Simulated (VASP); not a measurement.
# HgPbSe2: structure and properties in VASP, part 2 of 2

Aim: relax HgPbSe2, then compute properties on the relaxed cell. The cell is invented: it takes the structure of a Materials Project entry for CdHgSe2 (space group 115 there), with some of its atoms replaced by other elements, volume scaled by an estimate. It may not be a known or stable phase.

VASP 6.6.1, plane waves and PAW; the level of theory is named at each step.

So far, gap on the k-mesh (eV): step 2 (rough relaxation of the start cell) 0.860; step 4 (single point with fields (MS2)) 0.429; step 6 (density of states (MS2)) 0.653; step 7 (volume scan with MS2) 0.360; step 8 (volume scan with MS2 (run 2)) 0.385.

## 10. Volume scan with MS2 (run 4)

INCAR reads:

```
SYSTEM = HgPbSe2
PREC = Accurate
ENCUT = 400
EDIFF = 1E-06
NELM = 100
ISMEAR = 0
SIGMA = 0.05
LREAL = .FALSE.
ALGO = Normal
METAGGA = MS2
LASPH = .TRUE.
NBANDS = 25
LORBIT = 11
LWAVE = .FALSE.
LCHARG = .FALSE.
KPAR = 2
ISIF = 2
```

POSCAR reads:

```
HgPbSe2
1.0
    4.5550684959      0.0000000000      0.0000000000
    0.0000000000      4.5550684959      0.0000000000
    0.0000000000      0.0000000000      6.5951362489
Pb Hg Se
1 1 2
Direct
    0.5000000000      0.5000000000      0.5000000000
    0.0000000000      0.0000000000      0.0000000000
    0.5000000000      0.0000000000      0.2163099030
    0.0000000000      0.5000000000      0.7836900970
```

KPOINTS reads:

```
Automatic mesh
0
Gamma
5 5 4
0 0 0
```

Potentials, in the order of the species: Pb_d, Hg and Se (PBE family, release 64).

Command:

```
$ mpirun -np 2 vasp_std
```

Run time: 50 s. Hardware: 2 MPI ranks of AMD EPYC 9R45, shared host; peak memory 0.4 GiB.

The pressure falls from 0.84 to -0.01 GPa.

The run ends at a pressure of -0.01 GPa, with forces up to 0.0020 eV/Å.

## 11. Volume scan with MS2 (run 5)

INCAR is that of step 10.

POSCAR reads:

```
HgPbSe2
1.0
    4.5852353916      0.0000000000      0.0000000000
    0.0000000000      4.5852353916      0.0000000000
    0.0000000000      0.0000000000      6.6388139208
Pb Hg Se
1 1 2
Direct
    0.5000000000      0.5000000000      0.5000000000
    0.0000000000      0.0000000000      0.0000000000
    0.5000000000      0.0000000000      0.2163099030
    0.0000000000      0.5000000000      0.7836900970
```

KPOINTS is that of step 10.

Command:

```
$ mpirun -np 2 vasp_std
```

Elapsed: 50 s, on 2 MPI ranks; peak memory 0.4 GiB; 97 s of CPU time.

The pressure falls from -0.01 to -0.78 GPa.

The run ends at a pressure of -0.78 GPa, with forces up to 0.0094 eV/Å.

## 12. Volume scan with MS2 (run 6)

INCAR is that of step 11.

POSCAR reads:

```
HgPbSe2
1.0
    4.6150104817      0.0000000000      0.0000000000
    0.0000000000      4.6150104817      0.0000000000
    0.0000000000      0.0000000000      6.6819243100
Pb Hg Se
1 1 2
Direct
    0.5000000000      0.5000000000      0.5000000000
    0.0000000000      0.0000000000      0.0000000000
    0.5000000000      0.0000000000      0.2163099030
    0.0000000000      0.5000000000      0.7836900970
```

KPOINTS is that of step 11.

Command:

```
$ mpirun -np 2 vasp_std
```

Elapsed: 50 s, on 2 MPI ranks; peak memory 0.41 GiB; 98 s of CPU time.

The pressure falls from -0.78 to -1.46 GPa.

The run ends at a pressure of -1.46 GPa, with forces up to 0.018 eV/Å.

## 13. Volume scan with MS2 (run 7)

A prediction first. A parabola through the 6 pressures of evenly scaled cells so far, P = -0.02 -40.6 t +97 t² GPa with t = ln(V/V₁) and V₁ the volume at scale 1, gives -2.05 GPa at t = +0.0583.

INCAR is that of step 12.

POSCAR reads:

```
HgPbSe2
1.0
    4.6444062454      0.0000000000      0.0000000000
    0.0000000000      4.6444062454      0.0000000000
    0.0000000000      0.0000000000      6.7244854850
Pb Hg Se
1 1 2
Direct
    0.5000000000      0.5000000000      0.5000000000
    0.0000000000      0.0000000000      0.0000000000
    0.5000000000      0.0000000000      0.2163099030
    0.0000000000      0.5000000000      0.7836900970
```

KPOINTS is that of step 12.

Command:

```
$ mpirun -np 2 vasp_std
```

Elapsed: 49 s, on 2 MPI ranks; peak memory 0.4 GiB.

The pressure falls from -1.46 to -2.07 GPa. The parabola predicted -2.05 GPa, +0.02 GPa off.

## 14. The series together

Times are for 2 MPI ranks of AMD EPYC 9R45, shared host. The series side by side:

```csv
no.,volume scale,energy above the lowest point (meV/atom),pressure (GPa),gap on the k-mesh (eV),time,memory (GiB)
1,0.94,17.92,2.870,0.3604,47 s,0.38
2,0.96,7.77,1.799,0.3852,47 s,0.37
3,0.98,1.94,0.8436,0.4081,50 s,0.39
4,1,0,-0.01359,0.4292,50 s,0.4
5,1.02,1.49,-0.7778,0.4485,50 s,0.4
6,1.04,6.1,-1.462,0.4662,50 s,0.41
7,1.06,13.46,-2.072,0.4822,49 s,0.4
```

## 15. Fit for MS2

This step: Birch-Murnaghan fit, MS2; plane waves and PAW; invented cell (VASP 6.6.1).

Derived from the runs above.

This step gave:

* pressure derivative of the bulk modulus: 4.592
* r.m.s. error of the fit: 3.59e-6 eV/atom
* minimum inside the sampled range: yes
* bulk modulus: 40.28 GPa
* equilibrium volume of the fit: 34.24 Å³/atom

Table of energy above the fitted minimum by volume:

```csv
volume (Å³/atom),energy above the fitted minimum (eV/atom)
32.16,0.0179
32.84,0.00778
33.53,0.00195
34.21,1.0e-5
34.89,0.00150
35.58,0.00611
36.26,0.0135
```

The fitted volume lies +0.09 % from the relaxed one.

## 16. Bands along the symmetry lines (r2SCAN)

This step: r2SCAN; plane waves and PAW (Pb_d, Hg, Se); invented cell (VASP 6.6.1).

Levels along the symmetry lines show where the bands peak and cross; KPOINTS_OPT computes them in the converged potential. r2SCAN adds the kinetic-energy density, costs more than a GGA and is run with LASPH.

INCAR, as its differences from that of step 13:

```diff
@@ -9,5 +9,5 @@
 ALGO = Normal
-METAGGA = MS2
+METAGGA = R2SCAN
 LASPH = .TRUE.
-NBANDS = 25
+NBANDS = 33
 LORBIT = 11
@@ -16,2 +16 @@
 KPAR = 2
-ISIF = 2
```

POSCAR reads:

```
HgPbSe2
1.0
    4.5550684959      0.0000000000      0.0000000000
    0.0000000000      4.5550684959      0.0000000000
    0.0000000000      0.0000000000      6.5951362489
Pb Hg Se
1 1 2
Direct
    0.5000000000      0.5000000000      0.5000000000
    0.0000000000      0.0000000000      0.0000000000
    0.5000000000      0.0000000000      0.2163099030
    0.0000000000      0.5000000000      0.7836900970
```

KPOINTS is that of step 13.

KPOINTS_OPT reads:

```
Line mode
16
Line-mode
Reciprocal
  0.00000000   0.00000000   0.00000000 GAMMA
  0.00000000   0.50000000   0.00000000 X

  0.00000000   0.50000000   0.00000000 X
  0.50000000   0.50000000   0.00000000 M

  0.50000000   0.50000000   0.00000000 M
  0.00000000   0.00000000   0.00000000 GAMMA

  0.00000000   0.00000000   0.00000000 GAMMA
  0.00000000   0.00000000   0.50000000 Z

  0.00000000   0.00000000   0.50000000 Z
  0.00000000   0.50000000   0.50000000 R

  0.00000000   0.50000000   0.50000000 R
  0.50000000   0.50000000   0.50000000 A

  0.50000000   0.50000000   0.50000000 A
  0.00000000   0.00000000   0.50000000 Z

  0.00000000   0.50000000   0.00000000 X
  0.00000000   0.50000000   0.50000000 R

  0.50000000   0.50000000   0.00000000 M
  0.50000000   0.50000000   0.50000000 A
```

Command:

```
$ mpirun -np 2 vasp_std
```

Elapsed: 4.5 min, on 2 MPI ranks; peak memory 0.45 GiB; 9.1 min of CPU time.

This step gave:

| Quantity | Value |
| --- | --- |
| SCF cycles | 15 |
| bands | 33 |
| free energy (TOTEN) | -135.4362 eV |
| Fermi energy | 2.162 eV |
| pressure | 0.4625 GPa |
| least gap on mesh and path | 0.3852 eV |
| least direct gap on mesh and path | 0.9912 eV |
| valence top at k | 0.5, 0.5, 0.5 |
| conduction bottom at k | 0, 0.5, 0.5 |

The electronic bands at the labelled points (eV, zero at the valence-band top; v1 is the highest filled band, c1 the lowest empty one):

```csv
point,v4,v3,v2,v1,c1,c2,c3,c4
Γ,-2.71,-1.16,-0.92,-0.92,1.34,1.79,3.14,3.14
0.47 of the way,-2.44,-1.67,-1.07,-0.62,1.70,2.36,3.25,3.31
X,-2.63,-1.90,-1.48,-0.30,1.89,3.11,3.13,3.55
0.47 of the way,-2.65,-2.54,-2.20,-0.20,2.23,2.27,2.71,4.22
M,-2.86,-2.86,-2.31,-0.56,1.45,1.45,2.56,5.62
0.47 of the way,-3.02,-2.15,-1.92,-0.18,1.81,2.78,3.03,3.90
Γ,-2.71,-1.16,-0.92,-0.92,1.34,1.79,3.14,3.14
0.47 of the way,-2.56,-1.19,-1.19,-0.65,1.25,1.91,3.42,3.42
Z,-2.26,-1.61,-1.61,-0.03,0.97,2.16,3.20,3.80
0.53 of the way,-2.07,-2.05,-1.53,-0.51,0.92,2.99,3.57,3.74
R,-1.89,-1.70,-1.53,-1.46,0.39,3.36,3.75,3.89
0.53 of the way,-2.87,-2.50,-1.94,-0.42,1.87,2.79,3.89,4.80
A,-3.12,-3.12,-2.59,0.00,2.75,2.75,3.49,5.05
0.47 of the way,-2.88,-1.99,-1.72,-0.39,1.65,3.16,3.49,4.25
Z,-2.26,-1.61,-1.61,-0.03,0.97,2.16,3.20,3.80
jump to X,-2.63,-1.90,-1.48,-0.30,1.89,3.11,3.13,3.55
0.47 of the way,-2.19,-1.90,-1.47,-0.77,1.19,3.41,3.46,3.53
R,-1.89,-1.70,-1.53,-1.46,0.39,3.36,3.75,3.89
jump to M,-2.86,-2.86,-2.31,-0.56,1.45,1.45,2.56,5.62
0.47 of the way,-2.98,-2.98,-2.44,-0.31,1.92,1.92,2.93,5.37
A,-3.12,-3.12,-2.59,0.00,2.75,2.75,3.49,5.05
```

Of the projections kept (Pb, Hg, Se), the largest for each band there; the rest of the weight can lie on other orbitals:

```csv
point,v4,v3,v2,v1,c1,c2,c3,c4
Γ,Se 0.76,Se 0.72,Se 0.77,Se 0.77,Se 0.48,Pb 0.60,Pb 0.71,Pb 0.71
X,Se 0.56,Se 0.78,Se 0.72,Se 0.75,Hg 0.54,Se 0.54,Pb 0.65,Pb 0.75
M,Se 0.74,Se 0.74,Se 0.72,Se 0.69,Pb 0.56,Pb 0.56,Hg 0.55,Pb 0.57
Γ,Se 0.76,Se 0.72,Se 0.77,Se 0.77,Se 0.48,Pb 0.60,Pb 0.71,Pb 0.71
Z,Se 0.83,Se 0.65,Se 0.65,Se 0.74,Se 0.43,Hg 0.37,Hg 0.63,Pb 0.63
R,Se 0.78,Se 0.69,Se 0.68,Se 0.72,Hg 0.53,Pb 0.73,Pb 0.62,Se 0.46
```

Force by atom:

```csv
atom,x (eV/Å),y (eV/Å),z (eV/Å),size
Pb1,0.0000,0.0000,0.0000,0.0000
Hg2,0.0000,0.0000,0.0000,0.0000
Se3,0.0000,0.0000,0.0782,0.0782
Se4,0.0000,0.0000,-0.0782,0.0782
```

The gap moves by +0.09 eV against MS2.

The path shows an indirect gap of 0.39 eV (valence top at A, conduction bottom at R). The least direct gap is 0.99 eV.

## 17. Bands along the symmetry lines (MS2), changed input

This step: MS2; plane waves and PAW (Pb_d, Hg, Se); invented cell (VASP 6.6.1).

Levels along the symmetry lines show where the bands peak and cross; KPOINTS_OPT computes them in the converged potential. Some settings are moved from the usual, to see what they do.

INCAR, as its differences from that of step 16:

```diff
@@ -2,3 +2,3 @@
 PREC = Accurate
-ENCUT = 400
+ENCUT = 450
 EDIFF = 1E-06
@@ -9,3 +9,3 @@
 ALGO = Normal
-METAGGA = R2SCAN
+METAGGA = MS2
 LASPH = .TRUE.
```

POSCAR is that of step 16.

KPOINTS is that of step 16.

KPOINTS_OPT is that of step 16.

Command:

```
$ mpirun -np 2 vasp_std
```

It took 5.4 min on 2 MPI ranks; peak memory 0.49 GiB.

This step gave:

```yaml
scf_cycles: 16
free_energy_toten: 25.77 eV
fermi_energy: 2.168 eV
pressure: 0.002669 GPa
least_gap_on_mesh_and_path: 0.3000 eV
least_direct_gap_on_mesh_and_path: 0.8785 eV
valence_top_at_k: 0.06667, 0.06667, 0.5
```

Electronic bands along the path, in eV, zero at the valence-band top; v1 is the highest filled band, c1 the lowest empty one:

```csv
point,v4,v3,v2,v1,c1,c2,c3,c4
Γ,-2.68,-1.11,-0.88,-0.88,1.28,1.64,2.96,2.96
0.47 of the way,-2.42,-1.63,-1.03,-0.62,1.61,2.22,3.10,3.13
X,-2.57,-1.92,-1.40,-0.31,1.79,2.97,2.97,3.36
0.47 of the way,-2.59,-2.54,-2.11,-0.22,2.09,2.12,2.65,4.03
M,-2.80,-2.80,-2.22,-0.58,1.31,1.31,2.49,5.37
0.47 of the way,-2.97,-2.11,-1.86,-0.20,1.67,2.71,2.87,3.70
Γ,-2.68,-1.11,-0.88,-0.88,1.28,1.64,2.96,2.96
0.47 of the way,-2.54,-1.14,-1.14,-0.63,1.18,1.77,3.24,3.24
Z,-2.27,-1.54,-1.54,0.00,0.87,2.05,3.00,3.62
0.53 of the way,-2.08,-1.99,-1.45,-0.49,0.83,2.82,3.39,3.58
R,-1.92,-1.68,-1.48,-1.37,0.30,3.19,3.56,3.72
0.53 of the way,-2.80,-2.46,-1.86,-0.47,1.76,2.64,3.76,4.58
A,-3.06,-3.06,-2.50,-0.05,2.59,2.59,3.43,4.84
0.47 of the way,-2.81,-1.94,-1.69,-0.40,1.55,2.99,3.35,4.08
Z,-2.27,-1.54,-1.54,0.00,0.87,2.05,3.00,3.62
jump to X,-2.57,-1.92,-1.40,-0.31,1.79,2.97,2.97,3.36
0.47 of the way,-2.14,-1.92,-1.38,-0.78,1.11,3.24,3.28,3.38
R,-1.92,-1.68,-1.48,-1.37,0.30,3.19,3.56,3.72
jump to M,-2.80,-2.80,-2.22,-0.58,1.31,1.31,2.49,5.37
0.47 of the way,-2.92,-2.92,-2.35,-0.35,1.78,1.78,2.86,5.15
A,-3.06,-3.06,-2.50,-0.05,2.59,2.59,3.43,4.84
```

Of the projections kept (Pb, Hg, Se), the largest for each band there; the rest of the weight can lie on other orbitals:

```csv
point,v4,v3,v2,v1,c1,c2,c3,c4
Γ,Se 0.76,Se 0.71,Se 0.77,Se 0.77,Se 0.48,Pb 0.61,Pb 0.72,Pb 0.72
X,Se 0.55,Se 0.77,Se 0.71,Se 0.74,Hg 0.54,Pb 0.66,Se 0.53,Pb 0.76
M,Se 0.73,Se 0.73,Se 0.71,Se 0.67,Pb 0.57,Pb 0.57,Hg 0.55,Pb 0.59
Γ,Se 0.76,Se 0.71,Se 0.77,Se 0.77,Se 0.48,Pb 0.61,Pb 0.72,Pb 0.72
Z,Se 0.82,Se 0.64,Se 0.64,Se 0.73,Se 0.42,Hg 0.38,Hg 0.64,Pb 0.64
R,Se 0.78,Se 0.68,Se 0.67,Se 0.71,Hg 0.53,Pb 0.74,Pb 0.63,Se 0.46
```

Against the sound run “Bands along the symmetry lines (MS2)”, the energy at zero smearing moves by -0.4 meV an atom, the pressure by +0.02 GPa and the gap by +0.00 eV.

## 18. Total and projected DOS (MS2), changed input

This run is made with a changed input; what comes of it follows.

INCAR reads:

```
SYSTEM = HgPbSe2
PREC = Accurate
ENCUT = 400
EDIFF = 1E-06
NELM = 61
ISMEAR = -5
SIGMA = 0.05
LREAL = .FALSE.
ALGO = Damped
METAGGA = MS2
LASPH = .TRUE.
NBANDS = 33
LORBIT = 11
LWAVE = .FALSE.
LCHARG = .FALSE.
KPAR = 2
NEDOS = 2001
TIME = 2
```

POSCAR is that of step 17.

KPOINTS reads:

```
Automatic mesh
0
Gamma
7 7 5
0 0 0
```

Command:

```
$ mpirun -np 2 vasp_std
```

Wall time 4.2 min (2 MPI ranks); peak memory 0.63 GiB.

The run was stopped at its time limit, by a STOPCAR file.

The fault in the input: damping step far too long (ALGO = "Damped" and TIME = 2.0). Lower TIME to 0.4 or under.

## 19. Results

| Item | Value |
| --- | --- |
| relaxed volume | 34.21 Å³/atom |
| relaxed conventional cell a, b, c | 4.555, 4.555, 6.595 Å |
| space group after relaxing, within 0.02 Å | P-4m2 (No. 115) |
| band gap | 0.300 eV, indirect (least direct gap of that run 0.878 eV) |
| gap among the points of the DOS mesh alone, an upper bound | 0.653 eV |
| bulk modulus from the fit | 40.3 GPa |
| volume from the fit | 34.2 Å³/atom |
| band gap (r2SCAN) | 0.385 eV, indirect (least direct gap of that run 0.991 eV) |

In words: With MS2, HgPbSe2 relaxes to 34.21 Å³/atom in space group P-4m2 (held by the symmetry of the run), has an indirect gap of 0.300 eV and has a bulk modulus of 40.3 GPa at fixed shape and positions, an upper bound. Bands along the symmetry lines (MS2): On this path the gap is indirect, 0.30 eV, with the valence top between A and Z and the conduction bottom at R. The least direct gap is 0.88 eV. Bands along the symmetry lines (r2SCAN): The path shows an indirect gap of 0.39 eV (valence top at A, conduction bottom at R). The least direct gap is 0.99 eV. Bands along the symmetry lines (MS2), changed input: On this path the gap is indirect, 0.30 eV, with the valence top between A and Z and the conduction bottom at R. The least direct gap is 0.88 eV. The other levels ran on the cell relaxed with MS2, and without spin-orbit coupling unless named. Spin-orbit coupling is left out, and with elements this heavy it would split and shift bands near the edges, and it can change the kind of a small gap. No search among competing phases was made. All values are for a static lattice at zero temperature.

[Lines on the potential files, build, host, timing and source positions are cut from VASP's logs without a mark.]

[Logs are printed without paths, hosts, clocks, repeated set-up lines and the standing remarks that a program may print on its own settings, such as how far it seeks lower states.]

[Hosts, paths, dates, database ids (printed as entryN), source tags and the programs' standing remarks are cut or masked in the printed files.]

[A measured line is paired with the nearest computed mode of its activity, which favours agreement.]

[In band tables of VASP the shares of atoms and orbitals are scaled to a sum of 1 inside the atoms' spheres.]
